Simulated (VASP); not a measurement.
# Li2Pt (P6/mmm) in VASP: a series of runs

The runs below take Li2Pt through single point, relaxation of volume and atoms at fixed shape, with PBEsol.

Everything below comes from runs of VASP 6.6.1. Logs are shortened: lines on timing, memory, paths and dates and some standing lists are left out, and cuts for length are marked.

### 1 The cell of the first run

It takes space group P6/mmm (No. 191, hexagonal). The conventional cell has a = 4.156 Å, b = 4.156 Å, c = 2.642 Å, α = 90.00°, β = 90.00°, γ = 120.00°. Li (site symmetry -6m2) has 5 Li at 2.40 to 2.64 Å and 6 Pt at 2.74 Å within 3.2 Å. Pt (site symmetry 6/mmm) has 2 Pt at 2.64 Å and 12 Li at 2.74 Å within 3.5 Å.

### 2 Single point, PBEsol

INCAR reads:

```
SYSTEM = Li2Pt
PREC = Accurate
ENCUT = 520
EDIFF = 1E-6
ISMEAR = -1
SIGMA = 0.1
LREAL = .FALSE.
LASPH = .TRUE.
NELM = 80
ALGO = Normal
ISIF = 2
LWAVE = .FALSE.
LCHARG = .FALSE.
GGA = PS
NBANDS = 15
```

KPOINTS reads:

```
regular mesh
0
G
  7 7 9
  0 0 0
```

POSCAR reads:

```
Li2Pt
1.0
    4.1558607091      0.0000000000      0.0000000000
   -2.0779303546      3.5990809487      0.0000000000
    0.0000000000      0.0000000000      2.6418407423
Li Pt
2 1
Direct
    0.3333333333      0.6666666667      0.5000000000
    0.6666666667      0.3333333333      0.5000000000
    0.0000000000      0.0000000000      0.0000000000
```

Potentials or basis: VASP PAW PBE potentials, release 64 (Li_sv, Pt).

The run is started by

```console
$ cat potpaw_PBE.64/Li_sv/POTCAR potpaw_PBE.64/Pt/POTCAR > POTCAR
$ mpirun -np 1 vasp_std > vasp.out
```

OUTCAR:

```text
SYSTEM = Li2Pt
   PREC = Accurate
   ENCUT = 520
   EDIFF = 1E-6
   ISMEAR = -1
   LREAL = .FALSE.
   LASPH = .TRUE.
   NELM = 80
   ISIF = 2
   GGA = PS

 ion  position               nearest neighbor table
   1  0.333  0.667  0.500-   2 2.40   2 2.40   2 2.40   3 2.74   3 2.74   3 2.74   3 2.74   3 2.74
                             3 2.74
   2  0.667  0.333  0.500-   1 2.40   1 2.40   1 2.40   3 2.74   3 2.74   3 2.74   3 2.74   3 2.74
                             3 2.74
   3  0.000  0.000  0.000-   1 2.74   2 2.74   1 2.74   2 2.74   2 2.74   2 2.74   1 2.74   1 2.74
                             2 2.74   2 2.74   1 2.74   1 2.74

  LATTYP: Found a hexagonal cell.
 ALAT       =     4.1558607091
 C/A-ratio  =     0.6356903966

  Lattice vectors:

 A1 = (   4.1558607091,   0.0000000000,   0.0000000000)
 A2 = (  -2.0779303546,   3.5990809487,   0.0000000000)
 A3 = (   0.0000000000,   0.0000000000,   2.6418407423)

Analysis of symmetry for initial positions (statically):
=====================================================================
 Subroutine PRICEL returns:
 Original cell was already a primitive cell.

 Routine SETGRP: Setting up the symmetry group for a
 hexagonal supercell.

 Subroutine GETGRP returns: Found 24 space group operations
 (whereof 24 operations were pure point group operations)
 out of a pool of 24 trial point group operations.

The static configuration has the point symmetry D_6h.

Analysis of symmetry for dynamics (positions and initial velocities):
=====================================================================
 Subroutine PRICEL returns:
 Original cell was already a primitive cell.

 Routine SETGRP: Setting up the symmetry group for a
 hexagonal supercell.

 Subroutine GETGRP returns: Found 24 space group operations
 (whereof 24 operations were pure point group operations)
 out of a pool of 24 trial point group operations.

The dynamic configuration has the point symmetry D_6h.

 Subroutine INISYM returns: Found 24 space group operations
 (whereof 24 operations are pure point group operations),
 and found     1 'primitive' translations

----------------------------------------------------------------------------------------

                                     Primitive cell

  volume of cell :      39.5147

  direct lattice vectors                    reciprocal lattice vectors
     4.155860709  0.000000000  0.000000000     0.240624042  0.138924355  0.000000000
    -2.077930355  3.599080949  0.000000000     0.000000000  0.277848710  0.000000000
     0.000000000  0.000000000  2.641840742     0.000000000  0.000000000  0.378523953

  length of vectors
     4.155860709  4.155860709  2.641840742     0.277848710  0.277848710  0.378523953

  position of ions in fractional coordinates (direct lattice)
     0.333333333  0.666666667  0.500000000
     0.666666667  0.333333333  0.500000000
     0.000000000  0.000000000  0.000000000

  ion indices of the primitive-cell ions
   primitive index   ion index
                 1           1
                 2           2
                 3           3

----------------------------------------------------------------------------------------

 KPOINTS: regular mesh

Automatic generation of k-mesh.
 Grid dimensions read from file:
 generate k-points for:    7    7    9

 Generating k-lattice:

  Cartesian coordinates                     Fractional coordinates (reciprocal lattice)
     0.034374863  0.019846336  0.000000000     0.142857143  0.000000000  0.000000000
     0.000000000  0.039692673  0.000000000     0.000000000  0.142857143  0.000000000
     0.000000000  0.000000000  0.042058217     0.000000000  0.000000000  0.111111111

  Length of vectors
     0.039692673  0.039692673  0.042058217

  Shift w.r.t. Gamma in fractional coordinates (k-lattice)
     0.000000000  0.000000000  0.000000000

 Subroutine IBZKPT returns following result:
 ===========================================

 Found     40 irreducible k-points:

 Following reciprocal coordinates:
            Coordinates               Weight
  0.000000  0.000000  0.000000      1.000000
  0.142857  0.000000  0.000000      6.000000
  0.285714  0.000000  0.000000      6.000000
  0.428571  0.000000  0.000000      6.000000
  0.142857  0.142857  0.000000      6.000000
  0.285714  0.142857  0.000000     12.000000
[... 16 lines left out ...]
  0.428571  0.142857  0.222222     12.000000
  0.285714  0.285714  0.222222     12.000000
 [... further k-points ...]
   k-points           NKPTS =     40   k-points in BZ     NKDIM =     40   number of bands    NBANDS=     15
   number of dos      NEDOS =    301   number of ions     NIONS =      3
   total plane-waves  NPLWV =  20480
   dimension x,y,z NGX =    32 NGY =   32 NGZ =   20
   dimension x,y,z NGXF=    64 NGYF=   64 NGZF=   40
   ions per type =               2   1
   NGX,Y,Z   is equivalent  to a cutoff of  12.80, 12.80, 12.59 a.u.
   NGXF,Y,Z  is equivalent  to a cutoff of  25.60, 25.60, 25.17 a.u.
 SYSTEM =  Li2Pt
   PREC   = accura    normal or accurate (medium, high low for compatibility)
   ISTART =      0    job   : 0-new  1-cont  2-samecut
   ICHARG =      2    charge: 1-file 2-atom 10-const
   ISPIN  =      1    spin polarized calculation?
   LNONCOLLINEAR =      F non collinear calculations
   LSORBIT =      F    spin-orbit coupling
   LASPH  =      T    aspherical Exc in radial PAW
   ENCUT  =  520.0 eV  38.22 Ry    6.18 a.u.   7.73  7.73  4.91*2*pi/ulx,y,z
   NELM   =     80;   NELMIN=  2; NELMDL= -5     # of ELM steps
   EDIFF  = 0.1E-05   stopping-criterion for ELM
   LREAL  =      F    real-space projection
   EDIFFG = 0.1E-04   stopping-criterion for IOM
   NSW    =      0    number of steps for IOM
   IBRION =     -1    ionic relax: 0-MD 1-quasi-New 2-CG
   NFREE  =      0    steps in history (QN), initial steepest desc. (CG)
   ISIF   =      2    stress and relaxation
   ISYM   =      2    0-nonsym 1-usesym 2-fastsym
   POTIM  = 0.5000    time-step for ionic-motion
   TEBEG  =    0.0;   TEEND  =   0.0 temperature during run
   PSTRESS=    0.0 pullay stress
   NELECT =      16.0000    total number of electrons
   NUPDOWN=      -1.0000    fix difference up-down
   EMIN   =  10.00;   EMAX   =-10.00  energy-range for DOS
   EFERMI =   0.00;   METHOD = LEGACY
   ISMEAR =    -1;   SIGMA  =   0.10  broadening in eV -4-tet -1-fermi 0-gaus
   EFERMI_NEDOS =   21; number of points for ismear=-14 and -15
   IALGO  =     38    algorithm
   IMIX   =      4    mixing-type and parameters
     AMIX     =   0.40;   BMIX     =  1.00
     AMIX_MAG =   1.60;   BMIX_MAG =  1.00
  volume/ion in A,a.u.               =      13.17        88.89
  Fermi-wavevector in a.u.,A,eV,Ry     =   1.211142  2.288727 19.957911  1.466865
  Thomas-Fermi vector in A             =   2.346667
   LORBIT       =      0    0 simple, 1 ext, 2 COOP (PROOUT), +10 PAW based schemes
   GGA     = PS    functional components
   LHFCALC =     F    Hartree Fock is set to
   AEXX    =    0.0000 exact exchange contribution
   IVDW    =     0    specifies the selected vdW correction
   LEPSILON=     F    determine dielectric tensor
   LRPA    =     F    only Hartree local field effects (RPA)
 non-spin polarized calculation
  energy-cutoff  :      520.00
  volume of cell :       39.51
 maximum number of plane-waves:      1090
 NGX is ok and might be reduce to    32
   NGX = 15   NGY = 15   NGZ =  9

 number of electron      15.9999997 magnetization

 Free energy of the ion-electron system (eV)
  ---------------------------------------------------
  ext. energy  EPLUGINS =         0.00000000
  ---------------------------------------------------
  free energy    TOTEN  =       -12.35938160 eV

  energy without entropy =      -12.32779547  energy(sigma->0) =      -12.34358853

 E-fermi :   5.3775     XC(G=0): -10.3981

 val. band max:        5.3628375795   @ k =   0.0000   0.0000   0.4444
 cond. band min:       5.4135786896   @ k =   0.2857   0.1429   0.1111
 fundamental gap:      0.0507411101
 Fermi energy:         5.3774558993

 k-point     1 :       0.0000    0.0000    0.0000
  band No.  band energies     occupation
      1     -39.7247      2.00000
      2     -39.6033      2.00000
      3      -1.5380      2.00000
      4       0.7289      2.00000
      5       1.8890      2.00000
      6       1.8890      2.00000
      7       4.6069      1.99910
      8       4.6069      1.99910
      9       9.1272      0.00000
     10       9.1272      0.00000
     11      11.7889      0.00000
     12      11.7889      0.00000
     13      14.5153      0.00000
     14      15.5679      0.00000
     15      17.1906      0.00000

 k-point     2 :       0.1429    0.0000    0.0000
  band No.  band energies     occupation
      1     -39.7191      2.00000
      2     -39.6085      2.00000
      3      -1.4246      2.00000
      4       0.8112      2.00000
      5       1.8914      2.00000
      6       2.0336      2.00000
      7       4.5813      1.99930
      8       4.6019      1.99914
      9       7.7425      0.00000
     10       8.2218      0.00000
     11      12.5255      0.00000
     12      12.9146      0.00000
     13      14.9626      0.00000
     14      16.3962      0.00000
     15      17.5220      0.00000

 k-point     3 :       0.2857    0.0000    0.0000
  band No.  band energies     occupation
      1     -39.7045      2.00000
      2     -39.6228      2.00000
      3      -1.1699      2.00000
      4       1.0572      2.00000
      5       1.9888      2.00000
      6       2.4251      2.00000
      7       4.5251      1.99960
      8       4.5908      1.99923
      9       5.6753      0.09683
     10       6.8808      0.00000
     11      12.9352      0.00000
     12      14.9433      0.00000
     13      16.0715      0.00000
     14      18.4571      0.00000
     15      18.6690      0.00000
[... 343 lines left out ...]
 k-point    23 :       0.4286    0.1429    0.2222
  band No.  band energies     occupation
      1     -39.6660      2.00000
      2     -39.6347      2.00000
      3       1.0114      2.00000
      4       2.0208      2.00000
      5       2.1219      2.00000
      6       2.5823      2.00000
      7       3.0989      2.00000
      8       3.2098      2.00000
      9       5.4199      0.79094
     10       7.6172      0.00000
     11      13.4674      0.00000
     12      14.8350      0.00000
     13      15.3649      0.00000
     14      18.5813      0.00000
     15      18.9461      0.00000

 k-point    24 :       0.2857    0.2857    0.2222
  band No.  band energies     occupation
      1     -39.6612      2.00000
      2     -39.6395      2.00000
      3       1.1365      2.00000
      4       2.0807      2.00000
      5       2.0867      2.00000
      6       2.6533      2.00000
      7       2.8492      2.00000
      8       3.1386      2.00000
      9       5.9457      0.00679
     10       6.9402      0.00000
     11      13.9641      0.00000
     12      15.1346      0.00000
     13      15.2039      0.00000
     14      18.0078      0.00000
     15      18.2720      0.00000

 [... further k-points ...]
[... 5 lines left out ...]
  --------------------------------------------------------------------------------------
  -------------------------------------------------------------------------------------
  Total        0.1770448      0.1770448     -0.4577192     -0.0000000     -0.0000000      0.0000000
  in kB        7.1785137      7.1785137    -18.5588248     -0.0000000     -0.0000000      0.0000000
  external PRESSURE =      -1.4005991 kB  Pullay stress =       0.0000000 kB

 VOLUME and BASIS-vectors are now :
 -----------------------------------------------------------------------------
  energy-cutoff  :      520.00
  volume of cell :       39.51
      direct lattice vectors                 reciprocal lattice vectors
     4.155860709  0.000000000  0.000000000     0.240624042  0.138924355  0.000000000
    -2.077930355  3.599080949  0.000000000     0.000000000  0.277848710  0.000000000
     0.000000000  0.000000000  2.641840742     0.000000000  0.000000000  0.378523953

 POSITION                                       TOTAL-FORCE (eV/Angst)
 -----------------------------------------------------------------------------------
     -0.00000      2.39939      1.32092         0.000000     -0.000000      0.000000
      2.07793      1.19969      1.32092        -0.000000      0.000000      0.000000
      0.00000      0.00000      0.00000        -0.000000      0.000000      0.000000
 -----------------------------------------------------------------------------------
    total drift:                                0.000000     -0.000000     -0.000000

  FREE ENERGIE OF THE ION-ELECTRON SYSTEM (eV)
  ---------------------------------------------------
  free  energy   TOTEN  =       -12.3593815985 eV

  energy  without entropy=      -12.3277954699  energy(sigma->0) =      -12.34358853
```

Run time: 32 s. Hardware: 1 thread of Intel Xeon 6975P-C, shared host; peak memory 0.17 GiB.

What came out:

```yaml
Free_energy: -12.3594 eV
Band_gap_on_the_k_mesh: zero (band 8 reaches 5.84 eV, above the bottom of band 9 at 4.54 eV)
```

Caveat: the cutoff is under 1.25 times the usual one of these potentials, so pressure, stress and relaxed cells hold a basis-set (Pulay) error; the PAW data sets were made with another functional, which shifts forces and pressure a little; spin-orbit coupling is left out, which moves the levels of the heavy elements.

### 3 Relaxation of volume and atoms at fixed shape, PBEsol

This run uses another cell than the first one, of 13.46 Å³/atom, 1.022 times its volume.

INCAR reads:

```
ALGO = Normal ; EDIFF = 1E-6
EDIFFG = -0.03 ; ENCUT = 600
GGA = PS ; IBRION = 2
ISIF = 8 ; ISMEAR = -1
LASPH = T ; LCHARG = F
LREAL = F ; LWAVE = F
NELM = 60 ; NSW = 80
PREC = Accurate ; SIGMA = 0.1
```

KPOINTS reads:

```
k-points
0
Gamma
  7 7 9
```

POSCAR reads:

```
Li2Pt
1.0
    4.1860000000      0.0000000000      0.0000000000
   -2.0930000000      3.6251823400      0.0000000000
    0.0000000000      0.0000000000      2.6610000000
Li Pt
2 1
Direct
    0.3333333300      0.6666666700      0.5000000000
    0.6666666700      0.3333333300      0.5000000000
    0.0000000000      0.0000000000      0.0000000000
```

Potentials or basis: VASP PAW PBE potentials, release 64 (Li_sv, Pt).

The run is started by

```console
$ cat potpaw_PBE.64/Li_sv/POTCAR potpaw_PBE.64/Pt/POTCAR > POTCAR
$ mpirun -np 1 vasp_std > vasp.out
```

OUTCAR:

```text
EDIFF = 1E-6
   EDIFFG = -0.03
   ENCUT = 600
   GGA = PS
   IBRION = 2
   ISIF = 8
   ISMEAR = -1
   LASPH = T
   LREAL = F
   NELM = 60
   NSW = 80
   PREC = Accurate

 ion  position               nearest neighbor table
   1  0.333  0.667  0.500-   2 2.42   2 2.42   2 2.42   3 2.76   3 2.76   3 2.76   3 2.76   3 2.76
                             3 2.76
   2  0.667  0.333  0.500-   1 2.42   1 2.42   1 2.42   3 2.76   3 2.76   3 2.76   3 2.76   3 2.76
                             3 2.76
   3  0.000  0.000  0.000-   1 2.76   2 2.76   1 2.76   2 2.76   1 2.76   1 2.76   2 2.76   2 2.76
                             2 2.76   2 2.76   1 2.76   1 2.76

[... 608 lines left out ...]
  -------------------------------------------------------------------------------------
  Total        0.1680121      0.1680121     -0.4704618      0.0000000     -0.0000000      0.0000000
  in kB        6.8110235      6.8110235    -19.0719934      0.0000000     -0.0000000      0.0000000
  external PRESSURE =      -1.8166488 kB  Pullay stress =       0.0000000 kB

 VOLUME and BASIS-vectors are now :
 -----------------------------------------------------------------------------
  energy-cutoff  :      600.00
  volume of cell :       39.52
      direct lattice vectors                 reciprocal lattice vectors
     4.156114623  0.000000000  0.000000000     0.240609341  0.138915868  0.000000000
    -2.078057311  3.599300844  0.000000000     0.000000000  0.277831735  0.000000000
     0.000000000  0.000000000  2.642002153     0.000000000  0.000000000  0.378500827

 POSITION                                       TOTAL-FORCE (eV/Angst)
 -----------------------------------------------------------------------------------
     -0.00000      2.39953      1.32100        -0.000000      0.000000     -0.000000
      2.07806      1.19977      1.32100         0.000000      0.000000      0.000000
      4.15611      0.00000      2.64200         0.000000      0.000000     -0.000000
 -----------------------------------------------------------------------------------
    total drift:                                0.000000      0.000000      0.000000

  FREE ENERGIE OF THE ION-ELECTRON SYSTEM (eV)
  ---------------------------------------------------
  free  energy   TOTEN  =       -12.3623974816 eV

  energy  without entropy=      -12.3308236737  energy(sigma->0) =      -12.34661058

 reached required accuracy - stopping structural energy minimisation
```

OSZICAR:

```text
N       E                     dE             d eps       ncg     rms          rms(c)
DAV:   1     0.772791139563E+02    0.77279E+02   -0.81380E+03   960   0.152E+03
DAV:   2    -0.532307676118E+01   -0.82602E+02   -0.75052E+02  1068   0.288E+02
DAV:   3    -0.129839394476E+02   -0.76609E+01   -0.75228E+01  1836   0.599E+01
[... 14 lines left out ...]
DAV:   4    -0.123624376292E+02    0.52579E-03   -0.32307E-03  1488   0.396E-01    0.490E-02
DAV:   5    -0.123623888332E+02    0.48796E-04   -0.69868E-04  1148   0.232E-01    0.230E-02
DAV:   6    -0.123623962887E+02   -0.74556E-05   -0.24833E-05  1264   0.476E-02    0.859E-03
DAV:   7    -0.123623974425E+02   -0.11537E-05   -0.36723E-06  1148   0.187E-02    0.188E-03
DAV:   8    -0.123623974816E+02   -0.39171E-07   -0.15815E-07   696   0.402E-03
   2 F= -.12362397E+02 E0= -.12346611E+02  d E =-.526812E-02
```

CONTCAR:

```text
Li2Pt
   1.00000000000000
     4.1561146225579133    0.0000000000000000    0.0000000000000000
    -2.0780573112789567    3.5993008439351915    0.0000000000000000
     0.0000000000000000    0.0000000000000000    2.6420021525624957
  Li              Pt
     2     1
Direct
     0.3333333300000021    0.6666666699999979    0.5000000000000000
     0.6666666699999979    0.3333333300000021    0.5000000000000000
     1.0000000000000000    0.0000000000000000    1.0000000000000000

  0.00000000E+00  0.00000000E+00  0.00000000E+00
  0.00000000E+00  0.00000000E+00  0.00000000E+00
  0.00000000E+00  0.00000000E+00  0.00000000E+00
```

Run time: 63 s. Hardware: 1 thread of Intel Xeon 6975P-C, shared host; peak memory 0.2 GiB.

Results:

| Item | Value |
| --- | --- |
| Free energy | -12.3624 eV |
| Relaxed volume | 13.17 Å³/atom |
| Relaxed cell | a = 4.156 Å, b = 4.156 Å, c = 2.642 Å, α = 90.00°, β = 90.00°, γ = 120.00° |
| Space group after relaxing (to 0.05 Å) | P6/mmm (No. 191) |
| Energy gained by relaxing | 1.8 meV/atom |
| Ionic steps | 2 |
| Pressure after relaxing | -0.2 GPa |
| Band gap on the k mesh | zero (band 8 reaches 5.84 eV, above the bottom of band 9 at 4.54 eV) |

Step by step:
```tsv
step	energy change (eV)	largest force (eV/Å)	pressure (GPa)	volume (Å³)
1	0.0000	0.0000	-1.76	40.38
2	-0.0053	0.0000	-0.18	39.52
```

Final structure:
```
Li Pt
1.0
     4.15611    0.00000    0.00000
    -2.07806    3.59930    0.00000
     0.00000    0.00000    2.64200
Li Pt
2 1
Direct
  0.33333 0.66667 0.50000
  0.66667 0.33333 0.50000
  0.00000 0.00000 0.00000
```

Levels at points of the mesh, in eV from the Fermi level:
```csv
k point,band 5,band 6,band 7,band 8,band 9,band 10,band 11,band 12
"(0.00, 0.00, 0.00)",-3.49,-3.49,-0.77,-0.77,3.75,3.75,6.41,6.41
```

Caveat: the cutoff is under 1.25 times the usual one of these potentials, so pressure, stress and relaxed cells hold a basis-set (Pulay) error; the PAW data sets were made with another functional, which shifts forces and pressure a little; spin-orbit coupling is left out, which moves the levels of the heavy elements.
